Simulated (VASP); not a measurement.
# TiSb2 (I4/mcm) in VASP: notebook

The runs below take TiSb2 through relaxation of cell and atoms, single point, with PBEsol.

Everything below comes from runs of VASP 6.6.1. Logs are shortened: lines on timing, memory, paths and dates and some standing lists are left out, and cuts for length are marked.

## (1) The cell of the first run

Symmetry: I4/mcm, No. 140, tetragonal system. Conventional cell: a = 6.555 Å, b = 6.555 Å, c = 5.635 Å, α = 90.00°, β = 90.00°, γ = 90.00°. Within 3.7 Å of Ti (site symmetry 422) lie 2 Ti at 2.82 Å and 8 Sb at 2.86 Å. Sb (site symmetry m2m) has 11 Sb at 2.84 to 3.52 Å and 4 Ti at 2.86 Å within 3.7 Å.

## (2) Relaxation of cell and atoms, PBEsol, target pressure 4 GPa, at which the enthalpy is minimised

Input file INCAR:

```
SYSTEM = TiSb2
PREC     = Accurate       ! precision mode
ENCUT    = 600            ! plane-wave cutoff, eV
EDIFF    = 1E-7           ! SCF threshold, eV
ISMEAR   = 0              ! smearing method
SIGMA    = 0.1            ! smearing width, eV
LREAL    = .False.        ! projectors in reciprocal space
LASPH    = .True.         ! aspherical terms in the spheres
NELM     = 80             ! most SCF steps
ALGO     = Normal         ! electronic algorithm
ISIF     = 3              ! what is computed and relaxed
LWAVE    = .False.        ! write WAVECAR
LCHARG   = .False.        ! write CHGCAR
GGA      = PS             ! functional
IBRION   = 2              ! ionic algorithm
NSW      = 70             ! ionic steps
EDIFFG   = -0.008         ! ionic threshold
PSTRESS  = 40.0
```

Input file KPOINTS:

```
Automatic mesh
0
Gamma
  8 8 8
  0 0 0
```

Input file POSCAR:

```
TiSb2
1.0
   -3.2776755859      3.2776755859      2.8173237312
    3.2776755859     -3.2776755859      2.8173237312
    3.2776755859      3.2776755859     -2.8173237312
Ti Sb
2 4
Direct
    0.2500000000      0.2500000000      0.0000000000
    0.7500000000      0.7500000000      0.0000000000
    0.6530574853      0.1530574853      0.8061149706
    0.1530574853      0.3469425147      0.5000000000
    0.3469425147      0.8469425147      0.1938850294
    0.8469425147      0.6530574853      0.5000000000
```

Potentials or basis: VASP PAW PBE potentials, release 64 (Ti_sv, Sb).

Started as:

```bash
$ cat potpaw_PBE.64/Ti_sv/POTCAR potpaw_PBE.64/Sb/POTCAR > POTCAR
$ mpirun -np 1 vasp_std > vasp.out
```

OUTCAR:

```text
SYSTEM = TiSb2
   PREC = Accurate
   ENCUT = 600
   EDIFF = 1E-7
   ISMEAR = 0
   LREAL = .False.
   LASPH = .True.
   NELM = 80
   ISIF = 3
   GGA = PS
   IBRION = 2
   NSW = 70
   EDIFFG = -0.008
   PSTRESS = 40.0

 ion  position               nearest neighbor table
   1  0.250  0.250  0.000-   2 2.82   2 2.82   4 2.86   4 2.86   6 2.86   6 2.86   3 2.86   5 2.86
                             3 2.86   5 2.86
   2  0.750  0.750  0.000-   1 2.82   1 2.82   6 2.86   6 2.86   4 2.86   4 2.86   5 2.86   3 2.86
                             5 2.86   3 2.86
   3  0.653  0.153  0.806-   5 2.84   2 2.86   1 2.86   2 2.86   1 2.86   5 3.34   5 3.34   6 3.46
                             4 3.46   4 3.46   6 3.46   6 3.52   4 3.52   4 3.52   6 3.52
   4  0.153  0.347  0.500-   6 2.84   1 2.86   1 2.86   2 2.86   2 2.86   6 3.34   6 3.34   5 3.46
                             3 3.46   3 3.46   5 3.46   3 3.52   5 3.52   3 3.52   5 3.52
   5  0.347  0.847  0.194-   3 2.84   1 2.86   2 2.86   1 2.86   2 2.86   3 3.34   3 3.34   6 3.46
                             4 3.46   6 3.46   4 3.46   6 3.52   4 3.52   6 3.52   4 3.52
   6  0.847  0.653  0.500-   4 2.84   2 2.86   2 2.86   1 2.86   1 2.86   4 3.34   4 3.34   5 3.46
                             3 3.46   3 3.46   5 3.46   3 3.52   5 3.52   5 3.52   3 3.52

  LATTYP: Found a body centered tetragonal cell.
 ALAT       =     6.5553511718
 C/A-ratio  =     0.8595492926

  Lattice vectors:

 A1 = (  -3.2776755859,   3.2776755859,   2.8173237312)
 A2 = (   3.2776755859,  -3.2776755859,   2.8173237312)
 A3 = (   3.2776755859,   3.2776755859,  -2.8173237312)

Analysis of symmetry for initial positions (statically):
=====================================================================
 Subroutine PRICEL returns:
 Original cell was already a primitive cell.

 Routine SETGRP: Setting up the symmetry group for a
 body centered tetragonal supercell.

 Subroutine GETGRP returns: Found 16 space group operations
 (whereof  8 operations were pure point group operations)
 out of a pool of 16 trial point group operations.

The static configuration has the point symmetry C_4h.
 The point group associated with its full space group is D_4h.

Analysis of symmetry for dynamics (positions and initial velocities):
=====================================================================
 Subroutine PRICEL returns:
 Original cell was already a primitive cell.

 Routine SETGRP: Setting up the symmetry group for a
 body centered tetragonal supercell.

 Subroutine GETGRP returns: Found 16 space group operations
 (whereof  8 operations were pure point group operations)
 out of a pool of 16 trial point group operations.

The dynamic configuration has the point symmetry C_4h.
 The point group associated with its full space group is D_4h.

 Subroutine INISYM returns: Found 16 space group operations
 (whereof  8 operations are pure point group operations),
 and found     1 'primitive' translations

----------------------------------------------------------------------------------------

                                     Primitive cell

  volume of cell :     121.0678

  direct lattice vectors                    reciprocal lattice vectors
    -3.277675586  3.277675586  2.817323731     0.000000000  0.152547129  0.177473392
     3.277675586 -3.277675586  2.817323731     0.152547129  0.000000000  0.177473392
     3.277675586  3.277675586 -2.817323731     0.152547129  0.152547129  0.000000000

  length of vectors
     5.424355031  5.424355031  5.424355031     0.234024425  0.234024425  0.215734219

  position of ions in fractional coordinates (direct lattice)
     0.250000000  0.250000000  0.000000000
     0.750000000  0.750000000  0.000000000
     0.653057485  0.153057485  0.806114971
     0.153057485  0.346942515  0.500000000
     0.346942515  0.846942515  0.193885029
     0.846942515  0.653057485  0.500000000

  ion indices of the primitive-cell ions
   primitive index   ion index
                 1           1
                 2           2
                 3           3
                 4           4
                 5           5
                 6           6

----------------------------------------------------------------------------------------

 KPOINTS: Automatic mesh

Automatic generation of k-mesh.
 Grid dimensions read from file:
 generate k-points for:    8    8    8

 Generating k-lattice:

  Cartesian coordinates                     Fractional coordinates (reciprocal lattice)
     0.000000000  0.019068391  0.022184174     0.125000000 -0.000000000  0.000000000
     0.019068391  0.000000000  0.022184174    -0.000000000  0.125000000  0.000000000
     0.019068391  0.019068391  0.000000000     0.000000000  0.000000000  0.125000000

  Length of vectors
     0.029253053  0.029253053  0.026966777

  Shift w.r.t. Gamma in fractional coordinates (k-lattice)
     0.000000000  0.000000000  0.000000000

 Subroutine IBZKPT returns following result:
 ===========================================

 Found     59 irreducible k-points:

 Following reciprocal coordinates:
            Coordinates               Weight
  0.000000  0.000000  0.000000      1.000000
  0.125000  0.000000 -0.000000      8.000000
  0.250000  0.000000 -0.000000      8.000000
  0.375000  0.000000 -0.000000      8.000000
  0.500000  0.000000 -0.000000      4.000000
  0.125000  0.125000 -0.000000      8.000000
[... 16 lines left out ...]
  0.250000  0.125000  0.125000     16.000000
  0.375000  0.125000  0.125000      8.000000
 [... further k-points ...]
   k-points           NKPTS =     59   k-points in BZ     NKDIM =     59   number of bands    NBANDS=     26
   number of dos      NEDOS =    301   number of ions     NIONS =      6
   total plane-waves  NPLWV = 110592
   dimension x,y,z NGX =    48 NGY =   48 NGZ =   48
   dimension x,y,z NGXF=    96 NGYF=   96 NGZF=   96
   ions per type =               2   4
   NGX,Y,Z   is equivalent  to a cutoff of  14.71, 14.71, 14.71 a.u.
   NGXF,Y,Z  is equivalent  to a cutoff of  29.42, 29.42, 29.42 a.u.
 SYSTEM =  TiSb2
   PREC   = accura    normal or accurate (medium, high low for compatibility)
   ISTART =      0    job   : 0-new  1-cont  2-samecut
   ICHARG =      2    charge: 1-file 2-atom 10-const
   ISPIN  =      1    spin polarized calculation?
   LNONCOLLINEAR =      F non collinear calculations
   LSORBIT =      F    spin-orbit coupling
   LASPH  =      T    aspherical Exc in radial PAW
   ENCUT  =  600.0 eV  44.10 Ry    6.64 a.u.  10.83 10.83 10.83*2*pi/ulx,y,z
   NELM   =     80;   NELMIN=  2; NELMDL= -5     # of ELM steps
   EDIFF  = 0.1E-06   stopping-criterion for ELM
   LREAL  =      F    real-space projection
   EDIFFG = -.8E-02   stopping-criterion for IOM
   NSW    =     70    number of steps for IOM
   IBRION =      2    ionic relax: 0-MD 1-quasi-New 2-CG
   NFREE  =      1    steps in history (QN), initial steepest desc. (CG)
   ISIF   =      3    stress and relaxation
   ISYM   =      2    0-nonsym 1-usesym 2-fastsym
   POTIM  = 0.5000    time-step for ionic-motion
   TEBEG  =    0.0;   TEEND  =   0.0 temperature during run
   PSTRESS=   40.0 pullay stress
   NELECT =      44.0000    total number of electrons
   NUPDOWN=      -1.0000    fix difference up-down
   EMIN   =  10.00;   EMAX   =-10.00  energy-range for DOS
   EFERMI =   0.00;   METHOD = LEGACY
   ISMEAR =     0;   SIGMA  =   0.10  broadening in eV -4-tet -1-fermi 0-gaus
   EFERMI_NEDOS =   21; number of points for ismear=-14 and -15
   IALGO  =     38    algorithm
   IMIX   =      4    mixing-type and parameters
     AMIX     =   0.40;   BMIX     =  1.00
     AMIX_MAG =   1.60;   BMIX_MAG =  1.00
  volume/ion in A,a.u.               =      20.18       136.17
  Fermi-wavevector in a.u.,A,eV,Ry     =   1.168287  2.207742 18.570513  1.364894
  Thomas-Fermi vector in A             =   2.304776
   LORBIT       =      0    0 simple, 1 ext, 2 COOP (PROOUT), +10 PAW based schemes
   GGA     = PS    functional components
   LHFCALC =     F    Hartree Fock is set to
   AEXX    =    0.0000 exact exchange contribution
   IVDW    =     0    specifies the selected vdW correction
   LEPSILON=     F    determine dielectric tensor
   LRPA    =     F    only Hartree local field effects (RPA)
 conjugate gradient relaxation of ions
 non-spin polarized calculation
 Gauss-broadening in eV      SIGMA  =   0.10
  energy-cutoff  :      600.00
  volume of cell :      121.07
 maximum number of plane-waves:      4087
 NGX is ok and might be reduce to    48
   NGX = 21   NGY = 21   NGZ = 21

--------------------------------------- Ionic step        1  -------------------------------------------

 number of electron      44.0000003 magnetization

 Free energy of the ion-electron system (eV)
  ---------------------------------------------------
  ext. energy  EPLUGINS =         0.00000000
  ---------------------------------------------------
  free energy    TOTEN  =       -37.67767397 eV

  energy without entropy =      -37.67003967  energy(sigma->0) =      -37.67385682

------------------------ aborting loop because EDIFF is reached ----------------------------------------

  FORCE on cell =-STRESS in cart. coord.  units (eV):
  Direction    XX          YY          ZZ          XY          YZ          ZX
  --------------------------------------------------------------------------------------
  -------------------------------------------------------------------------------------
  Total        3.3538171      3.3538171      3.0059054      0.0000000      0.0000000      0.0000000
  in kB       44.3834733     44.3834733     39.7793065      0.0000000      0.0000000      0.0000000
  external PRESSURE =       2.8487511 kB  Pullay stress =      40.0000000 kB
[... 111 lines left out ...]
  enthalpy is  TOTEN    =       -34.6557198576 eV   P V=        3.0319883533

--------------------------------------- Ionic step        4  -------------------------------------------

 number of electron      44.0000004 magnetization

 Free energy of the ion-electron system (eV)
  ---------------------------------------------------
  ext. energy  EPLUGINS =         0.00000000
  ---------------------------------------------------
  free energy    TOTEN  =       -37.68471793 eV

  energy without entropy =      -37.67686612  energy(sigma->0) =      -37.68079203

 E-fermi :  10.4499     XC(G=0): -11.3589

 val. band max:       10.4494807406   @ k =   0.2500   0.2500   0.2500
 cond. band min:      10.4577288121   @ k =   0.3750   0.2500   0.1250
 fundamental gap:      0.0082480715
 Fermi energy:        10.4499416285

 k-point     1 :       0.0000    0.0000    0.0000
  band No.  band energies     occupation
      1     -46.2035      2.00000
      2     -46.1408      2.00000
      3     -22.7748      2.00000
      4     -22.6523      2.00000
      5     -22.6523      2.00000
      6     -22.5918      2.00000
[... 685 lines left out ...]
     25      12.0101      0.00000
     26      12.0101      0.00000

 [... further k-points ...]

------------------------ aborting loop because EDIFF is reached ----------------------------------------

  FORCE on cell =-STRESS in cart. coord.  units (eV):
  Direction    XX          YY          ZZ          XY          YZ          ZX
  --------------------------------------------------------------------------------------
  -------------------------------------------------------------------------------------
  Total        3.0315868      3.0315868      3.0047558      0.0000000      0.0000000      0.0000000
  in kB       40.0366715     40.0366715     39.6823271      0.0000000      0.0000000      0.0000000
  external PRESSURE =      -0.0814433 kB  Pullay stress =      40.0000000 kB
[... 21 lines left out ...]
  FREE ENERGIE OF THE ION-ELECTRON SYSTEM (eV)
  ---------------------------------------------------
  free  energy   TOTEN  =       -37.6847179320 eV

  energy  without entropy=      -37.6768661197  energy(sigma->0) =      -37.68079203

  enthalpy is  TOTEN    =       -34.6559078890 eV   P V=        3.0288100430

 reached required accuracy - stopping structural energy minimisation
```

Wall time 5.9 min (1 thread of Intel Xeon 6975P-C (Granite Rapids), shared host); peak memory 0.47 GiB.

Results:

| Property | Result |
| --- | --- |
| Free energy | -37.6847 eV |
| Relaxed volume | 20.22 Å³/atom |
| Relaxed cell | a = 5.429 Å, b = 5.429 Å, c = 5.429 Å, α = 105.57°, β = 105.57°, γ = 117.58° |
| Space group after relaxing (to 0.1 Å) | I4/mcm (No. 140) |
| Energy change on relaxing (the run minimises the enthalpy) | -1.2 meV/atom |
| Ionic steps | 4 |
| Pressure after relaxing | 4.0 GPa |
| Band gap on the k mesh | zero (bands 22 and 23 overlap by 0.60 eV) |

The path:
```csv
step,energy change (eV),largest force (eV/Å),pressure (GPa),volume (Å³)
1,0.0000,0.0425,4.28,121.07
2,-0.0161,0.0027,3.63,121.70
3,-0.0100,0.0184,3.89,121.44
4,-0.0070,0.0008,3.99,121.32
```

Final structure:
```cif
data_structure
_symmetry_space_group_name_H-M 'P 1'
_symmetry_Int_Tables_number 1
_cell_length_a 5.4292
_cell_length_b 5.4292
_cell_length_c 5.4292
_cell_angle_alpha 105.574
_cell_angle_beta 105.574
_cell_angle_gamma 117.584
_cell_volume 121.32
loop_
_atom_site_label
_atom_site_type_symbol
_atom_site_fract_x
_atom_site_fract_y
_atom_site_fract_z
_atom_site_occupancy
Ti1 Ti 0.25000 0.25000 0.00000 1
Ti2 Ti 0.75000 0.75000 0.00000 1
Sb1 Sb 0.65331 0.15331 0.80662 1
Sb2 Sb 0.15331 0.34669 0.50000 1
Sb3 Sb 0.34669 0.84669 0.19338 1
Sb4 Sb 0.84669 0.65331 0.50000 1
```

Caveat: the cell is relaxed towards a set pressure, so the run minimises the enthalpy, not the energy; the PAW data sets were made with another functional, which shifts forces and pressure a little; spin-orbit coupling is left out, which moves the levels of the heavy elements.

## (3) Single point, PBEsol

This run uses another cell than the first one, of 19.02 Å³/atom.

Input file INCAR:

```
PREC = Accurate
ENCUT = 520
EDIFF = 1E-6
ISMEAR = 0
SIGMA = 0.1
LREAL = F
LASPH = T
NELM = 100
ALGO = Normal
ISIF = 2
LWAVE = F
LCHARG = F
GGA = PS
NBANDS = 31
```

Input file KPOINTS:

```
Automatic mesh
0
Gamma
  8 8 8
```

Input file POSCAR:

```
TiSb2
1.0
   -3.2236917559      3.2236917559      2.7453264294
    3.2236917559     -3.2236917559      2.7453264294
    3.2236917559      3.2236917559     -2.7453264294
Ti Sb
2 4
Direct
    0.2500000000      0.2500000000      0.0000000000
    0.7500000000      0.7500000000      0.0000000000
    0.6534875292      0.1534875292      0.8069750585
    0.1534875292      0.3465124708      0.5000000000
    0.3465124708      0.8465124708      0.1930249415
    0.8465124708      0.6534875292      0.5000000000
```

Potentials or basis: VASP PAW PBE potentials, release 64 (Ti_sv, Sb).

Started as:

```bash
$ cat potpaw_PBE.64/Ti_sv/POTCAR potpaw_PBE.64/Sb/POTCAR > POTCAR
$ mpirun -np 1 vasp_std > vasp.out
```

Wall time 5.4 min (1 thread of Oxide Virtual Turin-like, shared host); peak memory 0.32 GiB.

It converged, with:

* Free energy: -37.3304 eV
* Pressure: 12.2 GPa
* Largest force: 0.030 eV/Å
* Band gap on the k mesh: zero (bands 22 and 23 overlap by 0.66 eV)

Forces on the atoms (eV/Å):
```
Ti   0.000  0.000  0.000
Ti   0.000  0.000  0.000
Sb   0.021  0.021  0.000
Sb  -0.021  0.021  0.000
Sb  -0.021 -0.021  0.000
Sb   0.021 -0.021  0.000
```

Stress tensor (GPa, compression positive):
```
12.21  0.00  0.00
 0.00 12.21  0.00
 0.00  0.00 12.03
```

Levels at points of the mesh, in eV from the Fermi level:
| k point | band 18 | band 19 | band 20 | band 21 | band 22 | band 23 | band 24 | band 25 | band 26 | band 27 |
| --- | --- | --- | --- | --- | --- | --- | --- | --- | --- | --- |
| (0.00, 0.00, 0.00) | -3.47 | -3.47 | -2.49 | -2.01 | -1.10 | 0.39 | 0.85 | 1.73 | 1.73 | 2.09 |
| (0.50, 0.00, 0.00) | -2.14 | -1.38 | -1.38 | -0.64 | -0.64 | 0.53 | 0.53 | 1.08 | 1.08 | 2.16 |
| (0.50, 0.50, 0.00) | -3.03 | -2.71 | -2.05 | -0.95 | -0.83 | 0.50 | 0.72 | 1.30 | 2.16 | 2.35 |
| (0.50, 0.50, 0.50) | -2.40 | -0.75 | -0.67 | -0.55 | 0.63 | 0.63 | 0.68 | 0.81 | 2.20 | 2.20 |

Caveat: the cell stands under pressure; the PAW data sets were made with another functional, which shifts forces and pressure a little; spin-orbit coupling is left out, which moves the levels of the heavy elements.
